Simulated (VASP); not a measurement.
# LiPt2 (Fd-3m) in VASP: further runs

The runs below take LiPt2 through single point, with r2SCAN.

Everything below comes from runs of VASP 6.6.1. Logs are shortened: lines on timing, memory, paths and dates and some standing lists are left out, and cuts for length are marked.

## (1) The cell of the first run

Symmetry: Fd-3m, No. 227, cubic system. Conventional cell: a = 7.228 Å, b = 7.228 Å, c = 7.228 Å, α = 90.00°, β = 90.00°, γ = 90.00°. Li (site symmetry -43m) has 12 Pt at 3.00 Å and 4 Li at 3.13 Å within 3.9 Å. Pt (site symmetry -3m) has 6 Pt at 2.56 Å and 6 Li at 3.00 Å within 3.4 Å.

## (2) Single point, r2SCAN

Input file POSCAR:

```
LiPt2
1.0
    0.0000000000      3.6140395000      3.6140395000
    3.6140395000      0.0000000000      3.6140395000
    3.6140395000      3.6140395000      0.0000000000
Li Pt
2 4
Direct
    0.0000000000      0.0000000000      0.0000000000
    0.2500000000      0.2500000000      0.2500000000
    0.6250000000      0.6250000000      0.6250000000
    0.1250000000      0.6250000000      0.6250000000
    0.6250000000      0.6250000000      0.1250000000
    0.6250000000      0.1250000000      0.6250000000
```

Input file INCAR.step1:

```
SYSTEM = LiPt2
  ALGO = Normal
  EDIFF = 1E-4
  ENCUT = 520
  GGA = PE
  ISMEAR = -1
  LASPH = .True.
  LCHARG = .False.
  LREAL = .False.
  LWAVE = .True.
  NBANDS = 32
  NELM = 100
  PREC = Accurate
  SIGMA = 0.1
```

Input file INCAR.step2:

```
SYSTEM = LiPt2
  ALGO = Normal
  EDIFF = 1E-6
  ENCUT = 520
  ISIF = 2
  ISMEAR = -1
  ISTART = 1
  LASPH = .True.
  LCHARG = .False.
  LMIXTAU = .True.
  LREAL = .False.
  LWAVE = .False.
  METAGGA = R2SCAN
  NBANDS = 32
  NELM = 100
  PREC = Accurate
  SIGMA = 0.1
```

Input file KPOINTS:

```
k-points
0
Gamma
  8 8 8
  0 0 0
```

Potentials or basis: VASP PAW PBE potentials, release 64 (Li_sv, Pt).

The run is started by

```bash
$ cat potpaw_PBE.64/Li_sv/POTCAR potpaw_PBE.64/Pt/POTCAR > POTCAR
$ cp INCAR.step1 INCAR
$ mpirun -np 1 vasp_std > vasp.out
$ cp INCAR.step2 INCAR
$ mpirun -np 1 vasp_std > vasp.out
```

OUTCAR:

```text
SYSTEM = LiPt2
   EDIFF = 1E-6
   ENCUT = 520
   ISIF = 2
   ISMEAR = -1
   ISTART = 1
   LASPH = .True.
   LREAL = .False.
   METAGGA = R2SCAN
   NELM = 100
   PREC = Accurate

 ion  position               nearest neighbor table
   1  0.000  0.000  0.000-   3 3.00   5 3.00   6 3.00   3 3.00   4 3.00   5 3.00   3 3.00   4 3.00
                             6 3.00   4 3.00   5 3.00   6 3.00
   2  0.250  0.250  0.250-   4 3.00   5 3.00   6 3.00   3 3.00   4 3.00   6 3.00   3 3.00   4 3.00
                             5 3.00   3 3.00   5 3.00   6 3.00
   3  0.625  0.625  0.625-   4 2.56   5 2.56   6 2.56   5 2.56   6 2.56   4 2.56   1 3.00   2 3.00
                             1 3.00   2 3.00   1 3.00   2 3.00
   4  0.125  0.625  0.625-   3 2.56   5 2.56   6 2.56   3 2.56   5 2.56   6 2.56   2 3.00   1 3.00
                             1 3.00   2 3.00   2 3.00   1 3.00
   5  0.625  0.625  0.125-   3 2.56   3 2.56   4 2.56   6 2.56   6 2.56   4 2.56   1 3.00   2 3.00
                             1 3.00   2 3.00   1 3.00   2 3.00
   6  0.625  0.125  0.625-   3 2.56   5 2.56   3 2.56   4 2.56   5 2.56   4 2.56   2 3.00   1 3.00
                             2 3.00   2 3.00   1 3.00   1 3.00

  LATTYP: Found a face centered cubic cell.
 ALAT       =     7.2280790000

  Lattice vectors:

 A1 = (   0.0000000000,   3.6140395000,   3.6140395000)
 A2 = (   3.6140395000,   0.0000000000,   3.6140395000)
 A3 = (   3.6140395000,   3.6140395000,   0.0000000000)

Analysis of symmetry for initial positions (statically):
=====================================================================
 Subroutine PRICEL returns:
 Original cell was already a primitive cell.

 Routine SETGRP: Setting up the symmetry group for a
 face centered cubic supercell.

 Subroutine GETGRP returns: Found 48 space group operations
 (whereof 24 operations were pure point group operations)
 out of a pool of 48 trial point group operations.

The static configuration has the point symmetry T_d .
 The point group associated with its full space group is O_h .

Analysis of symmetry for dynamics (positions and initial velocities):
=====================================================================
 Subroutine PRICEL returns:
 Original cell was already a primitive cell.

 Routine SETGRP: Setting up the symmetry group for a
 face centered cubic supercell.

 Subroutine GETGRP returns: Found 48 space group operations
 (whereof 24 operations were pure point group operations)
 out of a pool of 48 trial point group operations.

The dynamic configuration has the point symmetry T_d .
 The point group associated with its full space group is O_h .

 Subroutine INISYM returns: Found 48 space group operations
 (whereof 24 operations are pure point group operations),
 and found     1 'primitive' translations

----------------------------------------------------------------------------------------

                                     Primitive cell

  volume of cell :      94.4080

  direct lattice vectors                    reciprocal lattice vectors
     0.000000000  3.614039500  3.614039500    -0.138349346  0.138349346  0.138349346
     3.614039500  0.000000000  3.614039500     0.138349346 -0.138349346  0.138349346
     3.614039500  3.614039500  0.000000000     0.138349346  0.138349346 -0.138349346

  length of vectors
     5.111023676  5.111023676  5.111023676     0.239628096  0.239628096  0.239628096

  position of ions in fractional coordinates (direct lattice)
     0.000000000  0.000000000  0.000000000
     0.250000000  0.250000000  0.250000000
     0.625000000  0.625000000  0.625000000
     0.125000000  0.625000000  0.625000000
     0.625000000  0.625000000  0.125000000
     0.625000000  0.125000000  0.625000000

  ion indices of the primitive-cell ions
   primitive index   ion index
                 1           1
                 2           2
                 3           3
                 4           4
                 5           5
                 6           6

----------------------------------------------------------------------------------------

 KPOINTS: k-points

Automatic generation of k-mesh.
 Grid dimensions read from file:
 generate k-points for:    8    8    8

 Generating k-lattice:

  Cartesian coordinates                     Fractional coordinates (reciprocal lattice)
    -0.017293668  0.017293668  0.017293668     0.125000000  0.000000000  0.000000000
     0.017293668 -0.017293668  0.017293668     0.000000000  0.125000000  0.000000000
     0.017293668  0.017293668 -0.017293668     0.000000000  0.000000000  0.125000000

  Length of vectors
     0.029953512  0.029953512  0.029953512

  Shift w.r.t. Gamma in fractional coordinates (k-lattice)
     0.000000000  0.000000000  0.000000000

 Subroutine IBZKPT returns following result:
 ===========================================

 Found     29 irreducible k-points:

 Following reciprocal coordinates:
            Coordinates               Weight
  0.000000  0.000000  0.000000      1.000000
  0.125000  0.000000  0.000000      8.000000
  0.250000  0.000000  0.000000      8.000000
  0.375000  0.000000  0.000000      8.000000
  0.500000  0.000000  0.000000      4.000000
  0.125000  0.125000  0.000000      6.000000
[... 16 lines left out ...]
  0.500000  0.250000  0.125000     48.000000
 -0.375000  0.250000  0.125000     24.000000
 [... further k-points ...]
   k-points           NKPTS =     29   k-points in BZ     NKDIM =     29   number of bands    NBANDS=     32
   number of dos      NEDOS =    301   number of ions     NIONS =      6
   total plane-waves  NPLWV =  64000
   dimension x,y,z NGX =    40 NGY =   40 NGZ =   40
   dimension x,y,z NGXF=    80 NGYF=   80 NGZF=   80
   ions per type =               2   4
   NGX,Y,Z   is equivalent  to a cutoff of  13.01, 13.01, 13.01 a.u.
   NGXF,Y,Z  is equivalent  to a cutoff of  26.02, 26.02, 26.02 a.u.
 SYSTEM =  LiPt2
   PREC   = accura    normal or accurate (medium, high low for compatibility)
   ISTART =      1    job   : 0-new  1-cont  2-samecut
   ICHARG =      0    charge: 1-file 2-atom 10-const
   ISPIN  =      1    spin polarized calculation?
   LNONCOLLINEAR =      F non collinear calculations
   LSORBIT =      F    spin-orbit coupling
   LASPH  =      T    aspherical Exc in radial PAW
   ENCUT  =  520.0 eV  38.22 Ry    6.18 a.u.   9.50  9.50  9.50*2*pi/ulx,y,z
   NELM   =    100;   NELMIN=  2; NELMDL=  0     # of ELM steps
   EDIFF  = 0.1E-05   stopping-criterion for ELM
   LREAL  =      F    real-space projection
   EDIFFG = 0.1E-04   stopping-criterion for IOM
   NSW    =      0    number of steps for IOM
   IBRION =     -1    ionic relax: 0-MD 1-quasi-New 2-CG
   NFREE  =      0    steps in history (QN), initial steepest desc. (CG)
   ISIF   =      2    stress and relaxation
   ISYM   =      2    0-nonsym 1-usesym 2-fastsym
   POTIM  = 0.5000    time-step for ionic-motion
   TEBEG  =    0.0;   TEEND  =   0.0 temperature during run
   PSTRESS=    0.0 pullay stress
   NELECT =      46.0000    total number of electrons
   NUPDOWN=      -1.0000    fix difference up-down
   EMIN   =  10.00;   EMAX   =-10.00  energy-range for DOS
   EFERMI =   0.00;   METHOD = LEGACY
   ISMEAR =    -1;   SIGMA  =   0.10  broadening in eV -4-tet -1-fermi 0-gaus
   EFERMI_NEDOS =   21; number of points for ismear=-14 and -15
   IALGO  =     38    algorithm
   IMIX   =      4    mixing-type and parameters
     AMIX     =   0.40;   BMIX     =  1.00
     AMIX_MAG =   1.60;   BMIX_MAG =  1.00
  volume/ion in A,a.u.               =      15.73       106.18
  Fermi-wavevector in a.u.,A,eV,Ry     =   1.288223  2.434389 22.579137  1.659520
  Thomas-Fermi vector in A             =   2.420190
   LORBIT       =      0    0 simple, 1 ext, 2 COOP (PROOUT), +10 PAW based schemes
   METAGGA = R2SCAN    functional components
   LHFCALC =     F    Hartree Fock is set to
   AEXX    =    0.0000 exact exchange contribution
   IVDW    =     0    specifies the selected vdW correction
   LEPSILON=     F    determine dielectric tensor
   LRPA    =     F    only Hartree local field effects (RPA)
 non-spin polarized calculation
  energy-cutoff  :      520.00
  volume of cell :       94.41
 maximum number of plane-waves:      2637
 NGX is ok and might be reduce to    40
   NGX = 19   NGY = 19   NGZ = 19

 number of electron      45.9999995 magnetization

 Free energy of the ion-electron system (eV)
  ---------------------------------------------------
  ext. energy  EPLUGINS =         0.00000000
  ---------------------------------------------------
  free energy    TOTEN  =      -213.46958472 eV

  energy without entropy =     -213.39270406  energy(sigma->0) =     -213.43114439

 E-fermi :   6.9182     XC(G=0): -12.1084

 val. band max:        6.8962036518   @ k =   0.5000   0.3750   0.1250
 cond. band min:       6.9648725678   @ k =   0.3750   0.2500   0.0000
 fundamental gap:      0.0686689160
 Fermi energy:         6.9181990618

 k-point     1 :       0.0000    0.0000    0.0000
  band No.  band energies     occupation
      1     -40.4126      2.00000
      2     -40.4042      2.00000
      3      -3.1119      2.00000
      4       0.2378      2.00000
      5       0.2378      2.00000
      6       0.2378      2.00000
[... 24 lines left out ...]
     31      14.1471      0.00000
     32      14.1475      0.00000

 k-point     2 :       0.1250    0.0000    0.0000
  band No.  band energies     occupation
      1     -40.4122      2.00000
      2     -40.4042      2.00000
      3      -2.9479      2.00000
      4       0.2827      2.00000
      5       0.3533      2.00000
      6       0.3533      2.00000
[... 24 lines left out ...]
     31      14.3994      0.00000
     32      14.7356      0.00000

 k-point     3 :       0.2500    0.0000    0.0000
  band No.  band energies     occupation
      1     -40.4115      2.00000
      2     -40.4048      2.00000
      3      -2.5145      2.00000
      4       0.4435      2.00000
      5       0.6416      2.00000
      6       0.6416      2.00000
[... 24 lines left out ...]
     31      14.8850      0.00000
     32      15.3040      0.00000

 k-point     4 :       0.3750    0.0000    0.0000
  band No.  band energies     occupation
      1     -40.4106      2.00000
      2     -40.4056      2.00000
      3      -2.0197      2.00000
      4       0.8041      2.00000
      5       0.9198      2.00000
      6       0.9198      2.00000
[... 24 lines left out ...]
     31      15.6132      0.00000
     32      15.6134      0.00000

 k-point     5 :       0.5000    0.0000    0.0000
  band No.  band energies     occupation
      1     -40.4102      2.00000
      2     -40.4060      2.00000
      3      -1.7969      2.00000
      4       1.0210      2.00000
      5       1.0210      2.00000
      6       1.1730      2.00000
[... 584 lines left out ...]
     31      18.3577      0.00000
     32      18.4470      0.00000

 k-point    22 :       0.3750    0.2500    0.1250
  band No.  band energies     occupation
      1     -40.4109      2.00000
      2     -40.4054      2.00000
      3      -2.0980      2.00000
      4       0.4487      2.00000
      5       0.9134      2.00000
      6       0.9997      2.00000
[... 24 lines left out ...]
     31      15.5277      0.00000
     32      16.5255      0.00000

 k-point    23 :       0.5000    0.2500    0.1250
  band No.  band energies     occupation
      1     -40.4101      2.00000
      2     -40.4062      2.00000
      3      -1.5594      2.00000
      4       0.6639      2.00000
      5       1.1770      2.00000
      6       1.3635      2.00000
[... 24 lines left out ...]
     31      15.7987      0.00000
     32      16.5762      0.00000

 k-point    24 :      -0.3750    0.2500    0.1250
  band No.  band energies     occupation
      1     -40.4096      2.00000
      2     -40.4066      2.00000
      3      -1.2899      2.00000
      4       0.9266      2.00000
      5       1.3564      2.00000
      6       1.4870      2.00000
[... 24 lines left out ...]
     31      15.4307      0.00000
     32      16.5754      0.00000

 [... further k-points ...]

------------------------ aborting loop because EDIFF is reached ----------------------------------------

  FORCE on cell =-STRESS in cart. coord.  units (eV):
  Direction    XX          YY          ZZ          XY          YZ          ZX
  --------------------------------------------------------------------------------------
  -------------------------------------------------------------------------------------
  Total        6.5969543      6.5969543      6.5969543     -0.0000000     -0.0000000     -0.0000000
  in kB      111.9554860    111.9554860    111.9554860     -0.0000000     -0.0000000     -0.0000000
  external PRESSURE =     111.9554860 kB  Pullay stress =       0.0000000 kB

 VOLUME and BASIS-vectors are now :
 -----------------------------------------------------------------------------
  energy-cutoff  :      520.00
  volume of cell :       94.41
      direct lattice vectors                 reciprocal lattice vectors
     0.000000000  3.614039500  3.614039500    -0.138349346  0.138349346  0.138349346
     3.614039500  0.000000000  3.614039500     0.138349346 -0.138349346  0.138349346
     3.614039500  3.614039500  0.000000000     0.138349346  0.138349346 -0.138349346

 POSITION                                       TOTAL-FORCE (eV/Angst)
 -----------------------------------------------------------------------------------
      0.00000      0.00000      0.00000        -0.000000     -0.000000     -0.000000
      1.80702      1.80702      1.80702         0.000000     -0.000000      0.000000
      4.51755      4.51755      4.51755        -0.000000      0.000000      0.000000
      4.51755      2.71053      2.71053        -0.000000      0.000000      0.000000
      2.71053      2.71053      4.51755        -0.000000      0.000000      0.000000
      2.71053      4.51755      2.71053        -0.000000      0.000000      0.000000
 -----------------------------------------------------------------------------------
    total drift:                                0.000000      0.000000      0.000000

  FREE ENERGIE OF THE ION-ELECTRON SYSTEM (eV)
  ---------------------------------------------------
  free  energy   TOTEN  =      -213.4695847215 eV

  energy  without entropy=     -213.3927040611  energy(sigma->0) =     -213.43114439
```

Run time: 9.7 min. Hardware: 1 thread of Oxide Virtual Turin-like, shared host; peak memory 0.26 GiB.

Results:

```yaml
Free_energy: -213.4696 eV
Band_gap_on_the_k_mesh: zero (bands 23 and 24 overlap by 2.75 eV)
```

Caveat: the cutoff is under 1.25 times the usual one of these potentials, so pressure, stress and relaxed cells hold a basis-set (Pulay) error; the PAW data sets were made with another functional, which shifts forces and pressure a little; spin-orbit coupling is left out, which moves the levels of the heavy elements.

[end of part 1 of 3]

The gap in the log of VASP goes by the Fermi energy; the results here count the filled bands.